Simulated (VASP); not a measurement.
# VCr (Cmmm) in VASP: notebook

Runs on VCr. Level: r2SCAN. Tasks: single point.

All numbers are computed with VASP 6.6.1; they aren't measurements. Logs are shortened: lines on timing, memory, paths and dates and some standing lists are left out, and cuts for length are marked.

### Step 1. The cell of the first run

The structure is orthorhombic, space group Cmmm (No. 65). The conventional cell has a = 2.922 Å, b = 4.229 Å, c = 4.028 Å, α = 90.00°, β = 90.00°, γ = 90.00°. V (site symmetry mmm) has 8 Cr at 2.49 to 2.92 Å and 6 V at 2.57 to 2.92 Å within 3.3 Å. Within 3.3 Å of Cr (site symmetry mmm) lie 8 V at 2.49 to 2.92 Å and 6 Cr at 2.57 to 2.92 Å.

### Step 2. Single point, r2SCAN, collinear spin, ferromagnetic start

Input file POSCAR:

```
VCr
1.0
    1.4610222669     -2.1142942332      0.0000000000
    1.4610222669      2.1142942332      0.0000000000
    0.0000000000      0.0000000000      4.0284950241
V Cr
1 1
Direct
    0.5000000000      0.5000000000      0.5000000000
    0.0000000000      0.0000000000      0.0000000000
```

Input file INCAR.step1:

```
PREC = Accurate ; ENCUT = 520
ISMEAR = -1 ; SIGMA = 0.1
LREAL = F ; LASPH = T
NELM = 150 ; ISPIN = 2
MAGMOM = 1 2.1 ; LMAXMIX = 4
NBANDS = 24 ; GGA = PE
ALGO = Normal ; EDIFF = 1E-4
LWAVE = T ; LCHARG = F
```

Input file INCAR.step2:

```
PREC = Accurate ; ENCUT = 520
EDIFF = 1E-6 ; ISMEAR = -1
SIGMA = 0.1 ; LREAL = F
LASPH = T ; NELM = 150
ALGO = Normal ; ISIF = 2
LWAVE = F ; LCHARG = F
ISPIN = 2 ; MAGMOM = 1 2.1
LORBIT = 11 ; LMAXMIX = 4
METAGGA = R2SCAN ; LMIXTAU = T
NBANDS = 24 ; ISTART = 1
```

Input file KPOINTS:

```
Automatic mesh
0
Gamma
  12 12 7
```

Potentials or basis: VASP PAW PBE potentials, release 64 (V_sv, Cr_pv).

The run is started by

```console
> cat potpaw_PBE.64/V_sv/POTCAR potpaw_PBE.64/Cr_pv/POTCAR > POTCAR
> cp INCAR.step1 INCAR
> mpirun -np 1 vasp_std > vasp.out
> cp INCAR.step2 INCAR
> mpirun -np 1 vasp_std > vasp.out
```

OUTCAR:

```text
PREC = Accurate
   ENCUT = 520
   EDIFF = 1E-6
   ISMEAR = -1
   LREAL = F
   LASPH = T
   NELM = 150
   ISIF = 2
   ISPIN = 2
   LORBIT = 11
   METAGGA = R2SCAN
   ISTART = 1

 ion  position               nearest neighbor table
   1  0.500  0.500  0.500-   2 2.49   2 2.49   2 2.49   2 2.49   2 2.92   2 2.92   2 2.92   2 2.92

   2  0.000  0.000  0.000-   1 2.49   1 2.49   1 2.49   1 2.49   1 2.92   1 2.92   1 2.92   1 2.92

  LATTYP: Found a base centered orthorhombic cell.
 ALAT       =     2.9220445338
 B/A-ratio  =     1.4471334771
 C/A-ratio  =     1.3786562722

  Lattice vectors:

 A1 = (   1.4610222669,  -2.1142942332,   0.0000000000)
 A2 = (   1.4610222669,   2.1142942332,   0.0000000000)
 A3 = (   0.0000000000,   0.0000000000,   4.0284950241)

Analysis of symmetry for initial positions (statically):
=====================================================================
 Subroutine PRICEL returns:
 Original cell was already a primitive cell.

 Routine SETGRP: Setting up the symmetry group for a
 base centered orthorhombic supercell.

 Subroutine GETGRP returns: Found  8 space group operations
 (whereof  8 operations were pure point group operations)
 out of a pool of  8 trial point group operations.

The static configuration has the point symmetry D_2h.

Analysis of symmetry for dynamics (positions and initial velocities):
=====================================================================
 Subroutine PRICEL returns:
 Original cell was already a primitive cell.

 Routine SETGRP: Setting up the symmetry group for a
 base centered orthorhombic supercell.

 Subroutine GETGRP returns: Found  8 space group operations
 (whereof  8 operations were pure point group operations)
 out of a pool of  8 trial point group operations.

The dynamic configuration has the point symmetry D_2h.

Analysis of structural, dynamic, and magnetic symmetry:
=====================================================================
 Subroutine PRICEL returns:
 Original cell was already a primitive cell.

 Routine SETGRP: Setting up the symmetry group for a
 base centered orthorhombic supercell.

 Subroutine GETGRP returns: Found  8 space group operations
 (whereof  8 operations were pure point group operations)
 out of a pool of  8 trial point group operations.

The overall configuration has the point symmetry D_2h.

 Subroutine INISYM returns: Found  8 space group operations
[... 116 lines left out ...]
     AMIX     =   0.40;   BMIX     =  1.00
     AMIX_MAG =   1.60;   BMIX_MAG =  1.00
  volume/ion in A,a.u.               =      12.44        83.98
  Fermi-wavevector in a.u.,A,eV,Ry     =   1.639544  3.098289 36.573893  2.688105
  Thomas-Fermi vector in A             =   2.730332
   LORBIT       =     11    0 simple, 1 ext, 2 COOP (PROOUT), +10 PAW based schemes
   METAGGA = R2SCAN    functional components
   LHFCALC =     F    Hartree Fock is set to
   AEXX    =    0.0000 exact exchange contribution
   IVDW    =     0    specifies the selected vdW correction
   LEPSILON=     F    determine dielectric tensor
   LRPA    =     F    only Hartree local field effects (RPA)
 spin polarized calculation
  energy-cutoff  :      520.00
  volume of cell :       24.89
 maximum number of plane-waves:       686
   NGX =  9   NGY =  9   NGZ = 15

 number of electron      24.9999989 magnetization       0.0000282

 number of electron      24.9999989 magnetization      -0.0000465

 Free energy of the ion-electron system (eV)
  ---------------------------------------------------
  ext. energy  EPLUGINS =         0.00000000
  ---------------------------------------------------
  free energy    TOTEN  =       -29.05676975 eV

  energy without entropy =      -29.00009815  energy(sigma->0) =      -29.02843395

 E-fermi :  10.1229     XC(G=0): -14.5254

 val. band max:       10.1181191926   @ k =  -0.0833   0.0833   0.2857
 cond. band min:      10.1302285899   @ k =   0.4167   0.4167   0.0000
 fundamental gap:      0.0121093973
 Fermi energy:        10.1229039695

 spin component 1

 k-point     1 :       0.0000    0.0000    0.0000
  band No.  band energies     occupation
      1     -56.1443      1.00000
      2     -34.1549      1.00000
      3     -33.9197      1.00000
      4     -33.8326      1.00000
      5     -28.8172      1.00000
      6     -28.5047      1.00000
[... 637 lines left out ...]
     23      25.6042      0.00000
     24      27.0777      0.00000

 [... further k-points ...]

 spin component 2

 k-point     1 :       0.0000    0.0000    0.0000
  band No.  band energies     occupation
      1     -56.1445      1.00000
      2     -34.1547      1.00000
      3     -33.9195      1.00000
      4     -33.8324      1.00000
      5     -28.8174      1.00000
      6     -28.5050      1.00000
[... 637 lines left out ...]
     23      25.6041      0.00000
     24      27.0777      0.00000

 [... further k-points ...]

------------------------ aborting loop because EDIFF is reached ----------------------------------------

  FORCE on cell =-STRESS in cart. coord.  units (eV):
  Direction    XX          YY          ZZ          XY          YZ          ZX
  --------------------------------------------------------------------------------------
  -------------------------------------------------------------------------------------
  Total       -0.6640164     -0.6674895     -0.6164508     -0.0000000      0.0000000      0.0000000
  in kB      -42.7458819    -42.9694615    -39.6838580     -0.0000000      0.0000000      0.0000000
  external PRESSURE =     -41.7997338 kB  Pullay stress =       0.0000000 kB

 VOLUME and BASIS-vectors are now :
 -----------------------------------------------------------------------------
  energy-cutoff  :      520.00
  volume of cell :       24.89
      direct lattice vectors                 reciprocal lattice vectors
     1.461022267 -2.114294233  0.000000000     0.342226133 -0.236485534  0.000000000
     1.461022267  2.114294233  0.000000000     0.342226133  0.236485534  0.000000000
     0.000000000  0.000000000  4.028495024     0.000000000  0.000000000  0.248231658

 POSITION                                       TOTAL-FORCE (eV/Angst)
 -----------------------------------------------------------------------------------
      1.46102      0.00000      2.01425        -0.000000      0.000000      0.000000
      0.00000      0.00000      0.00000         0.000000     -0.000000      0.000000
 -----------------------------------------------------------------------------------
    total drift:                                0.000000      0.000000      0.000000

  FREE ENERGIE OF THE ION-ELECTRON SYSTEM (eV)
  ---------------------------------------------------
  free  energy   TOTEN  =       -29.0567697463 eV

  energy  without entropy=      -29.0000981532  energy(sigma->0) =      -29.02843395

 total charge

# of ion       s       p       d       tot
------------------------------------------
    1        2.348   6.264   3.088  11.700
    2        0.687   6.370   4.160  11.217
--------------------------------------------------
tot          3.035  12.634   7.248  22.917

 magnetization (x)

# of ion       s       p       d       tot
------------------------------------------
    1       -0.000  -0.000  -0.000  -0.000
    2        0.000  -0.000   0.000   0.000
--------------------------------------------------
tot          0.000  -0.000  -0.000  -0.000
```

OUTCAR.step1:

```text
PREC = Accurate
   ENCUT = 520
   ISMEAR = -1
   LREAL = F
   LASPH = T
   NELM = 150
[... 1540 lines left out ...]
 -----------------------------------------------------------------------------------
      1.46102      0.00000      2.01425        -0.000000      0.000000      0.000000
      0.00000      0.00000      0.00000         0.000000     -0.000000      0.000000
 -----------------------------------------------------------------------------------
    total drift:                                0.000000      0.000000      0.000000

  FREE ENERGIE OF THE ION-ELECTRON SYSTEM (eV)
  ---------------------------------------------------
  free  energy   TOTEN  =       -18.6403116082 eV

  energy  without entropy=      -18.5820987731  energy(sigma->0) =      -18.61120519
```

Wall time 15 min (1 thread of Intel Xeon 8259CL, shared host); peak memory 0.27 GiB.

Results:

| Quantity | Value |
| --- | --- |
| Free energy | -29.0568 eV |
| Pressure | -4.2 GPa |
| Net moment | 0.00 μB per cell |
| Valence electrons inside the program's atomic spheres | V 11.70; Cr 11.22 |

Caveat: the cell stands under tension; the moments typed at the start vanished in this run; the PAW data sets were made with another functional, which shifts forces and pressure a little.

### Step 3. Single point, r2SCAN, collinear spin, ferromagnetic start

This run uses another cell than the first one, of 12.69 Å³/atom.

Input file POSCAR:

```
VCr
1.0
    1.4705096903     -2.1280238012      0.0000000000
    1.4705096903      2.1280238012      0.0000000000
    0.0000000000      0.0000000000      4.0546548157
V Cr
1 1
Direct
    0.5000000000      0.5000000000      0.5000000000
    0.0000000000      0.0000000000      0.0000000000
```

Input file INCAR.step1:

```
SYSTEM = VCr
PREC = Accurate
ENCUT = 520
ISMEAR = -1
SIGMA = 0.1
LREAL = .FALSE.
LASPH = .TRUE.
NELM = 150
ISPIN = 2
MAGMOM = 1 2.1
LMAXMIX = 4
NBANDS = 24
GGA = PE
ALGO = Normal
EDIFF = 1E-4
LWAVE = .TRUE.
LCHARG = .FALSE.
```

Input file INCAR.step2:

```
SYSTEM = VCr
PREC = Accurate
ENCUT = 520
EDIFF = 1E-6
ISMEAR = -1
SIGMA = 0.1
LREAL = .FALSE.
LASPH = .TRUE.
NELM = 150
ALGO = Normal
ISIF = 2
LWAVE = .FALSE.
LCHARG = .FALSE.
ISPIN = 2
MAGMOM = 1 2.1
LORBIT = 11
LMAXMIX = 4
METAGGA = R2SCAN
LMIXTAU = .TRUE.
NBANDS = 24
ISTART = 1
```

Input file KPOINTS:

```
Automatic mesh
0
G
  12 12 7
  0 0 0
```

Potentials or basis: VASP PAW PBE potentials, release 64 (V_sv, Cr_pv).

The run is started by

```console
> cat potpaw_PBE.64/V_sv/POTCAR potpaw_PBE.64/Cr_pv/POTCAR > POTCAR
> cp INCAR.step1 INCAR
> mpirun -np 1 vasp_std > vasp.out
> cp INCAR.step2 INCAR
> mpirun -np 1 vasp_std > vasp.out
```

Run time: 15 min. Hardware: 1 thread of Intel Xeon 8259CL, shared host; peak memory 0.27 GiB.

The run converged. Its results:

* Free energy: -29.0380 eV
* Pressure: -8.2 GPa
* Net moment: 0.00 μB per cell
* Valence electrons inside the program's atomic spheres: V 11.66; Cr 11.18

Stress tensor (GPa, compression positive):
```
-8.28  0.00  0.00
 0.00 -8.18  0.00
 0.00  0.00 -8.09
```

Levels at points of the mesh, in eV from the Fermi level:
Spin up:
| k point | band 9 | band 10 | band 11 | band 12 | band 13 | band 14 | band 15 | band 16 | band 17 | band 18 |
| --- | --- | --- | --- | --- | --- | --- | --- | --- | --- | --- |
| (0.00, 0.00, 0.00) | -3.68 | -1.55 | -0.37 | -0.10 | 0.33 | 1.79 | 1.79 | 1.89 | 2.54 | 2.86 |
| (0.50, 0.00, 0.00) | -2.62 | -1.58 | -1.33 | -1.06 | -0.77 | 1.32 | 2.07 | 2.31 | 3.19 | 3.55 |
| (0.50, 0.50, 0.00) | -3.45 | -3.42 | -1.75 | 0.94 | 2.27 | 2.67 | 2.77 | 3.39 | 3.59 | 3.62 |
Spin down:
| k point | band 11 | band 12 | band 13 | band 14 | band 15 | band 16 |
| --- | --- | --- | --- | --- | --- | --- |
| (0.00, 0.00, 0.00) | -0.37 | -0.10 | 0.33 | 1.79 | 1.79 | 1.89 |
| (0.50, 0.00, 0.00) | -1.33 | -1.06 | -0.77 | 1.32 | 2.07 | 2.31 |
| (0.50, 0.50, 0.00) | -1.75 | 0.94 | 2.27 | 2.67 | 2.77 | 3.39 |

Caveat: the cell stands under tension; the moments typed at the start vanished in this run; the PAW data sets were made with another functional, which shifts forces and pressure a little.
